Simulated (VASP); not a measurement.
# A VASP study of FeSb (PBEsol + U): structure first, properties next, part 3 of 8

Aim: relax FeSb, then compute properties on the relaxed cell. The start is a cell from a database of measured crystal structures.

VASP 6.6.1; PBEsol, DFT+U (Fe d 5 eV), spin-polarised from a ferromagnetic start; plane waves and PAW (Fe, Sb).

Still holding for the runs below: The magnetic state follows from one typed start and may not be the lowest. The k-mesh is coarse for a metal. A U on the itinerant d states of such a compound is hard to justify; it moves the bands at the Fermi level and favours large moments.

So far, moment of the cell, from the last line of the log (μB): step 2 (full relaxation (PBEsol + U)) 6.30. The relaxed cell has a = 4.227, c = 5.412 Å (conventional setting).

The database entry behind the starting cell differs from later determinations by our own check (0.1 to 0.3 % short, probably kX units), so it need not match the best structure at ambient conditions.

### 3. Second relaxation

The basis stayed that of the start cell while the cell moved. A rerun from the cell reached resets it; the error of the finite cutoff stays. The mesh changes with the cell too.

The input, INCAR:

```
SYSTEM = FeSb
PREC = Accurate
ENCUT = 400
EDIFF = 1E-06
NELM = 100
ISMEAR = 0
SIGMA = 0.05
LREAL = .FALSE.
ALGO = Normal
GGA = PS
NBANDS = 21
ISPIN = 2
MAGMOM = 3 3 0 0
LDAU = .TRUE.
LDAUTYPE = 2
LDAUL = 2 -1
LDAUU = 5 0
LDAUJ = 0 0
LDAUPRINT = 1
LASPH = .TRUE.
LMAXMIX = 4
LORBIT = 11
LWAVE = .FALSE.
LCHARG = .FALSE.
KPAR = 4
IBRION = 2
NSW = 60
ISIF = 3
EDIFFG = -0.01
```

The input, POSCAR:

```
FeSb
1.0
    4.2268440126      0.0000000000      0.0000000000
   -2.1134220063      3.6605542928      0.0000000000
    0.0000000000      0.0000000000      5.4118682918
Fe Sb
2 2
Direct
    0.0000000000      0.0000000000      0.0000000000
    0.0000000000      0.0000000000      0.5000000000
    0.3333333333      0.6666666667      0.2500000000
    0.6666666667      0.3333333333      0.7500000000
```

The input, KPOINTS:

```
Automatic mesh
0
Gamma
7 7 5
0 0 0
```

PAW data sets: Fe and Sb (PBE family, release 64).

The run is started by

```
> mpirun -np 4 vasp_std
```

Log:

```text
[banner, memory and clock lines left out]
running    4 mpi-ranks, on    1 nodes
 distrk:  each k-point on    1 cores,    4 groups
 distr:  one band on    1 cores,    1 groups

 POSCAR found type information on POSCAR FeSb
 POSCAR found :  2 types and       4 ions
 [... a notice as in an earlier step ...]

 LDA part: xc-table for (Slater+PW92), standard interpolation
 POSCAR, INCAR and KPOINTS ok, starting setup
 FFT: planning ... GRIDC
 FFT: planning ... GRID_SOFT
 FFT: planning ... GRID
 WAVECAR not read
 entering main loop
       N       E                     dE             d eps       ncg     rms          rms(c)
DAV:   1     0.139850360818E+03    0.13985E+03   -0.88569E+03  2016   0.954E+02
DAV:   2    -0.119508572564E+02   -0.15180E+03   -0.14523E+03  2016   0.235E+02
DAV:   3    -0.205060489924E+02   -0.85552E+01   -0.80895E+01  2548   0.677E+01
DAV:   4    -0.207325723674E+02   -0.22652E+00   -0.22577E+00  2318   0.111E+01
DAV:   5    -0.207389664292E+02   -0.63941E-02   -0.63927E-02  2613   0.192E+00    0.195E+01
DAV:   6    -0.211933990604E+02   -0.45443E+00   -0.39719E+01  2418   0.115E+02    0.266E+01
DAV:   7    -0.191316975839E+02    0.20617E+01   -0.11701E+01  2306   0.614E+01    0.709E+00
DAV:   8    -0.195092856395E+02   -0.37759E+00   -0.11925E+00  2781   0.771E+00    0.384E+00
DAV:   9    -0.197555136382E+02   -0.24623E+00   -0.75485E-01  2995   0.808E+00    0.244E+00
DAV:  10    -0.198796477709E+02   -0.12413E+00   -0.12587E-01  2617   0.434E+00    0.131E+00
DAV:  11    -0.199509342467E+02   -0.71286E-01   -0.12271E-01  2582   0.469E+00    0.679E-01
DAV:  12    -0.199662387243E+02   -0.15304E-01   -0.16502E-02  2803   0.168E+00    0.441E-01
DAV:  13    -0.199729568552E+02   -0.67181E-02   -0.72381E-03  2630   0.110E+00    0.163E-01
DAV:  14    -0.199734973316E+02   -0.54048E-03   -0.11045E-03  2614   0.332E-01    0.851E-02
DAV:  15    -0.199735547285E+02   -0.57397E-04   -0.13301E-04  2669   0.168E-01    0.375E-02
DAV:  16    -0.199735738284E+02   -0.19100E-04   -0.52423E-05  3094   0.866E-02    0.162E-02
DAV:  17    -0.199735806562E+02   -0.68278E-05   -0.10429E-05  2722   0.304E-02    0.974E-03
DAV:  18    -0.199735810852E+02   -0.42899E-06   -0.18236E-06  1524   0.192E-02
   1 F= -.19973581E+02 E0= -.19972748E+02  d E =-.199736E+02  mag=     6.3149
 curvature:   0.00 expect dE= 0.000E+00 dE for cont linesearch  0.000E+00
 trial: gam= 0.00000 g(F)=  0.178E-47 g(S)=  0.513E-03 ort = 0.000E+00 (trialstep = 0.100E+01)
 search vector abs. value=  0.513E-03
 bond charge predicted
       N       E                     dE             d eps       ncg     rms          rms(c)
DAV:   1    -0.199762706544E+02   -0.26900E-02   -0.51793E-02  2231   0.325E+00    0.441E-01
DAV:   2    -0.199743744569E+02    0.18962E-02   -0.17061E-02  2448   0.258E+00    0.464E-01
DAV:   3    -0.199739200126E+02    0.45444E-03   -0.17818E-03  2438   0.938E-01    0.105E-01
DAV:   4    -0.199738148204E+02    0.10519E-03   -0.47638E-04  2834   0.288E-01    0.518E-02
DAV:   5    -0.199737663944E+02    0.48426E-04   -0.12509E-04  2340   0.783E-02    0.220E-02
DAV:   6    -0.199737643545E+02    0.20399E-05   -0.88538E-06  2602   0.422E-02    0.157E-02
DAV:   7    -0.199737644326E+02   -0.78106E-07   -0.98447E-07  1167   0.885E-03
   2 F= -.19973764E+02 E0= -.19972875E+02  d E =-.183347E-03  mag=     6.3206
[...]
3 F= -.19973776E+02 E0= -.19972895E+02  d E =-.194580E-03  mag=     6.3196
[...]
4 F= -.19973824E+02 E0= -.19972961E+02  d E =-.481319E-04  mag=     6.3193
 trial-energy change:   -0.000048  1 .order   -0.000047   -0.000060   -0.000034
 step:   2.2483(harm=  2.2483)  dis= 0.00000  next Energy=   -19.973845 (dE=-0.698E-04)
 bond charge predicted
       N       E                     dE             d eps       ncg     rms          rms(c)
DAV:   1    -0.199739334375E+02   -0.10900E-03   -0.65436E-03  2166   0.605E-01    0.743E-02
DAV:   2    -0.199738695868E+02    0.63851E-04   -0.22610E-04  2519   0.215E-01    0.551E-02
DAV:   3    -0.199738568978E+02    0.12689E-04   -0.28386E-05  2587   0.105E-01    0.288E-02
DAV:   4    -0.199738490235E+02    0.78742E-05   -0.15967E-05  2655   0.375E-02    0.108E-02
DAV:   5    -0.199738479548E+02    0.10688E-05   -0.51080E-06  2240   0.361E-02    0.374E-03
DAV:   6    -0.199738480427E+02   -0.87912E-07   -0.57451E-07  1068   0.609E-03
   5 F= -.19973848E+02 E0= -.19973005E+02  d E =-.723777E-04  mag=     6.3191
 curvature:  -1.27 expect dE=-0.113E-05 dE for cont linesearch -0.151E-06
 trial: gam= 0.00000 g(F)=  0.157E-47 g(S)=  0.894E-06 ort =-0.289E-05 (trialstep = 0.122E+01)
 search vector abs. value=  0.894E-06
 reached required accuracy - stopping structural energy minimisation
```

The job ended after 3.3 min (4 MPI ranks of AMD EPYC 7R43, shared host; peak memory 0.74 GiB).

OUTCAR, selected parts (step 3):

```text
  LATTYP: Found a hexagonal cell.
 ALAT       =     4.2268440126
 C/A-ratio  =     1.2803567569

 Found     24 irreducible k-points:

   k-points           NKPTS =     24   k-points in BZ     NKDIM =     24   number of bands    NBANDS=     21

   ENCUT  =  400.0 eV  29.40 Ry    5.42 a.u.   6.89  6.89  8.83*2*pi/ulx,y,z

   NELECT =      26.0000    total number of electrons

atom =   1  type =  1  l = 2

 onsite density matrix

spin component  1

  0.9489 -0.0000  0.0000  0.0023  0.0000
 -0.0000  0.9475  0.0000 -0.0000  0.0023
  0.0000  0.0000  0.9338 -0.0000  0.0000
  0.0023 -0.0000 -0.0000  0.9475  0.0000
  0.0000  0.0023  0.0000  0.0000  0.9489

spin component  2

  0.1516 -0.0000 -0.0000 -0.1029 -0.0000
 -0.0000  0.1151 -0.0000 -0.0000 -0.1029
 -0.0000 -0.0000  0.9002  0.0000  0.0000
 -0.1029 -0.0000  0.0000  0.1151 -0.0000
 -0.0000 -0.1029  0.0000 -0.0000  0.1516

 occupancies and eigenvectors

  o =  0.0289  v =  0.0000  0.0000  0.0000  0.0000  0.0000  0.6425  0.0000 -0.0000  0.7663  0.0000      0.0000  0.0000  0.0000  0.0000  0.0000  0.0000  0.0000  0.0000  0.0000  0.0000
  o =  0.0289  v =  0.0000  0.0000  0.0000  0.0000  0.0000 -0.0000  0.7663 -0.0000 -0.0000  0.6425      0.0000  0.0000  0.0000  0.0000  0.0000  0.0000  0.0000  0.0000  0.0000  0.0000
  o =  0.2378  v =  0.0000  0.0000  0.0000  0.0000  0.0000  0.7663  0.0000  0.0000 -0.6425 -0.0000      0.0000  0.0000  0.0000  0.0000  0.0000  0.0000  0.0000  0.0000  0.0000  0.0000
  o =  0.2378  v =  0.0000  0.0000  0.0000  0.0000  0.0000 -0.0000  0.6425  0.0000  0.0000 -0.7663      0.0000  0.0000  0.0000  0.0000  0.0000  0.0000  0.0000  0.0000  0.0000  0.0000
  o =  0.9002  v =  0.0000  0.0000  0.0000  0.0000  0.0000 -0.0000 -0.0000  1.0000  0.0000  0.0000      0.0000  0.0000  0.0000  0.0000  0.0000  0.0000  0.0000  0.0000  0.0000  0.0000
  o =  0.9338  v =  0.0000 -0.0000 -1.0000 -0.0000  0.0000  0.0000  0.0000  0.0000  0.0000  0.0000      0.0000  0.0000  0.0000  0.0000  0.0000  0.0000  0.0000  0.0000  0.0000  0.0000
  o =  0.9458  v = -0.5952 -0.0000  0.0000  0.8036  0.0000  0.0000  0.0000  0.0000  0.0000  0.0000      0.0000  0.0000  0.0000  0.0000  0.0000  0.0000  0.0000  0.0000  0.0000  0.0000
  o =  0.9458  v =  0.0000 -0.8036  0.0000 -0.0000  0.5952  0.0000  0.0000  0.0000  0.0000  0.0000      0.0000  0.0000  0.0000  0.0000  0.0000  0.0000  0.0000  0.0000  0.0000  0.0000
  o =  0.9506  v =  0.8036 -0.0000 -0.0000  0.5952 -0.0000  0.0000  0.0000  0.0000  0.0000  0.0000      0.0000  0.0000  0.0000  0.0000  0.0000  0.0000  0.0000  0.0000  0.0000  0.0000
  o =  0.9506  v = -0.0000 -0.5952 -0.0000 -0.0000 -0.8036  0.0000  0.0000  0.0000  0.0000  0.0000      0.0000  0.0000  0.0000  0.0000  0.0000  0.0000  0.0000  0.0000  0.0000  0.0000

atom =   2  type =  1  l = 2

 onsite density matrix

spin component  1

  0.9489  0.0000  0.0000 -0.0023  0.0000
  0.0000  0.9475 -0.0000 -0.0000 -0.0023
  0.0000 -0.0000  0.9338  0.0000  0.0000
 -0.0023 -0.0000  0.0000  0.9475 -0.0000
  0.0000 -0.0023  0.0000 -0.0000  0.9489

spin component  2

  0.1516  0.0000  0.0000  0.1029 -0.0000
  0.0000  0.1151  0.0000 -0.0000  0.1029
  0.0000  0.0000  0.9002 -0.0000  0.0000
  0.1029 -0.0000 -0.0000  0.1151  0.0000
 -0.0000  0.1029  0.0000  0.0000  0.1516

 occupancies and eigenvectors

  o =  0.0289  v =  0.0000  0.0000  0.0000  0.0000  0.0000  0.6425 -0.0001 -0.0000 -0.7663  0.0000      0.0000  0.0000  0.0000  0.0000  0.0000  0.0000  0.0000  0.0000  0.0000  0.0000
  o =  0.0289  v =  0.0000  0.0000  0.0000  0.0000  0.0000 -0.0000 -0.7663 -0.0000  0.0001  0.6425      0.0000  0.0000  0.0000  0.0000  0.0000  0.0000  0.0000  0.0000  0.0000  0.0000
  o =  0.2378  v =  0.0000  0.0000  0.0000  0.0000  0.0000  0.7663  0.0000 -0.0000  0.6425  0.0000      0.0000  0.0000  0.0000  0.0000  0.0000  0.0000  0.0000  0.0000  0.0000  0.0000
  o =  0.2378  v =  0.0000  0.0000  0.0000  0.0000  0.0000  0.0000 -0.6425  0.0000  0.0000 -0.7663      0.0000  0.0000  0.0000  0.0000  0.0000  0.0000  0.0000  0.0000  0.0000  0.0000
  o =  0.9002  v =  0.0000  0.0000  0.0000  0.0000  0.0000  0.0000  0.0000  1.0000 -0.0000  0.0000      0.0000  0.0000  0.0000  0.0000  0.0000  0.0000  0.0000  0.0000  0.0000  0.0000
  o =  0.9338  v =  0.0000  0.0000 -1.0000  0.0000  0.0000  0.0000  0.0000  0.0000  0.0000  0.0000      0.0000  0.0000  0.0000  0.0000  0.0000  0.0000  0.0000  0.0000  0.0000  0.0000
  o =  0.9458  v = -0.5952  0.0000  0.0000 -0.8036  0.0000  0.0000  0.0000  0.0000  0.0000  0.0000      0.0000  0.0000  0.0000  0.0000  0.0000  0.0000  0.0000  0.0000  0.0000  0.0000
  o =  0.9458  v =  0.0000  0.8036  0.0000  0.0000  0.5952  0.0000  0.0000  0.0000  0.0000  0.0000      0.0000  0.0000  0.0000  0.0000  0.0000  0.0000  0.0000  0.0000  0.0000  0.0000
  o =  0.9506  v = -0.8036 -0.0000  0.0000  0.5952  0.0000  0.0000  0.0000  0.0000  0.0000  0.0000      0.0000  0.0000  0.0000  0.0000  0.0000  0.0000  0.0000  0.0000  0.0000  0.0000
  o =  0.9506  v =  0.0000 -0.5952  0.0000 -0.0000  0.8036  0.0000  0.0000  0.0000  0.0000  0.0000      0.0000  0.0000  0.0000  0.0000  0.0000  0.0000  0.0000  0.0000  0.0000  0.0000

 E-fermi :   6.8043

 spin component 1
 k-point     1 :       0.0000    0.0000    0.0000
  band No.  band energies     occupation
    ...
      9       0.9330      1.00000
     10       1.3454      1.00000
     11       1.7765      1.00000
     12       1.7765      1.00000
     13       4.5135      1.00000
     14       6.8656      0.04161
     15       6.8656      0.04160
     16       7.5227      0.00000
     17       7.5227      0.00000
     18       9.2092      0.00000
    ...

 k-point     2 :       0.1429    0.0000    0.0000
  band No.  band energies     occupation
    ...
     11       1.7657      1.00000
     12       1.7763      1.00000
     13       4.4827      1.00000
     14       5.0319      1.00000
     15       5.8612      1.00000
     16       6.9766      0.00000
     17       8.4069      0.00000
     18       9.4359      0.00000
     19      10.4312      0.00000
     20      11.0839      0.00000
    ...

 k-point     3 :       0.2857    0.0000    0.0000
  band No.  band energies     occupation
    ...
     12       1.8301      1.00000
     13       3.2154      1.00000
     14       4.3869      1.00000
     15       4.8093      1.00000
     16       5.7588      1.00000
     17       8.0265      0.00000
     18       8.9909      0.00000
     19       9.9155      0.00000
     20      11.5096      0.00000
     21      11.5658      0.00000

 k-point     4 :       0.4286    0.0000    0.0000
  band No.  band energies     occupation
    ...
     13       3.2384      1.00000
     14       4.1823      1.00000
     15       4.1862      1.00000
     16       4.4695      1.00000
     17       6.7481      0.94424
     18       9.1260      0.00000
     19       9.2953      0.00000
     20      11.2410      0.00000
     21      11.3146      0.00000

  Total        0.0040602      0.0040602      0.0064166      0.0000000      0.0000000      0.0000000
  in kB        0.0774868      0.0774868      0.1224585      0.0000000      0.0000000      0.0000000
  external PRESSURE =       0.0924774 kB  Pullay stress =       0.0000000 kB

  energy-cutoff  :      400.00
  volume of cell :       83.95
      direct lattice vectors                 reciprocal lattice vectors
     4.235620730  0.000000000  0.000000000     0.236092904  0.136308302  0.000000000
    -2.117810365  3.668155153 -0.000000000     0.000000000  0.272616604  0.000000000
     0.000000000 -0.000000000  5.403327062     0.000000000  0.000000000  0.185071159

 POSITION                                       TOTAL-FORCE (eV/Angst)
 -----------------------------------------------------------------------------------
     -0.00000      0.00000     -0.00000        -0.000000     -0.000000     -0.000000
     -0.00000     -0.00000      2.70166        -0.000000      0.000000     -0.000000
     -0.00000      2.44544      1.35083         0.000000     -0.000000     -0.000000
      2.11781      1.22272      4.05250        -0.000000      0.000000      0.000000
 -----------------------------------------------------------------------------------
    total drift:                               -0.000000      0.000000      0.000000

  FREE ENERGIE OF THE ION-ELECTRON SYSTEM (eV)
  ---------------------------------------------------
  free  energy   TOTEN  =       -19.9738480427 eV

  energy  without entropy=      -19.9721610787  energy(sigma->0) =      -19.97300456

 total charge
# of ion       s       p       d       tot
------------------------------------------
    1        0.383   0.390   6.139   6.912
    2        0.383   0.390   6.139   6.912
    3        1.158   1.271   0.036   2.466
    4        1.158   1.271   0.036   2.466
--------------------------------------------------
tot          3.082   3.322  12.351  18.755

 magnetization (x)
# of ion       s       p       d       tot
------------------------------------------
    1        0.034   0.024   3.289   3.347
    2        0.034   0.024   3.289   3.347
    3        0.021  -0.151   0.001  -0.129
    4        0.021  -0.151   0.001  -0.129
--------------------------------------------------
tot          0.109  -0.253   6.579   6.436

[... 4 parts as in an earlier step ...]

[... 11 further parts left out ...]
```

CONTCAR:

```
FeSb
   1.00000000000000
     4.2356207301094217    0.0000000000000000    0.0000000000000000
    -2.1178103650547109    3.6681551531253374   -0.0000000000000000
     0.0000000000000000   -0.0000000000000000    5.4033270622556255
  Fe              Sb
     2     2
Direct
     0.0000000000000000    0.0000000000000000    0.0000000000000000
     0.0000000000000000    0.0000000000000000    0.5000000000000000
     0.3333333332999970    0.6666666667000030    0.2500000000000000
     0.6666666667000030    0.3333333332999970    0.7500000000000000
```

The steps of the relaxation:

```csv
step,energy less that of the first step (eV),largest force (eV/Å),pressure (GPa),volume (Å³)
1,0.0000,0.0000,0.20,83.74
2,-0.0002,0.0000,-0.07,84.06
3,-0.0002,0.0000,-0.04,84.00
4,-0.0002,0.0000,-0.02,83.98
5,-0.0003,0.0000,0.01,83.95
```

```csv
"conventional cell, symmetrised",before,after,change
a (Å),4.227,4.236,+0.2 %
b (Å),4.227,4.236,+0.2 %
c (Å),5.412,5.403,-0.2 %
volume (Å³/atom),20.93,20.99,+0.3 %
```

The relaxed structure:

```xyz
4
Lattice="4.2356 0.0000 0.0000 -2.1178 3.6682 0.0000 0.0000 0.0000 5.4033" Properties=species:S:1:pos:R:3 pbc="T T T"
Fe    0.0000    0.0000    0.0000
Fe    0.0000    0.0000    2.7017
Sb    0.0000    2.4454    1.3508
Sb    2.1178    1.2227    4.0525
```

This step gave:

* irreducible k-points: 24
* free energy (TOTEN): -19.97 eV
* energy at zero smearing: -19.97 eV
* Fermi energy: 6.804 eV
* pressure: 0.009248 GPa
* moment of the cell, from the last line of the log: 6.319 μB
* SCF cycles over all ionic steps: 42

It ends with forces that vanish by symmetry and a pressure of 0.01 GPa.

(Continued in part 4 of 8.)

[Lines on the potential files, build, host, timing and source positions are cut from VASP's logs without a mark.]

[Logs are printed without paths, hosts, clocks, repeated set-up lines and the standing remarks that a program may print on its own settings, such as how far it seeks lower states.]

[Hosts, paths, dates, database ids (printed as entryN), source tags and the programs' standing remarks are cut or masked in the printed files.]

[A measured line is paired with the nearest computed mode of its activity, which favours agreement.]

[In band tables of VASP the shares of atoms and orbitals are scaled to a sum of 1 inside the atoms' spheres.]
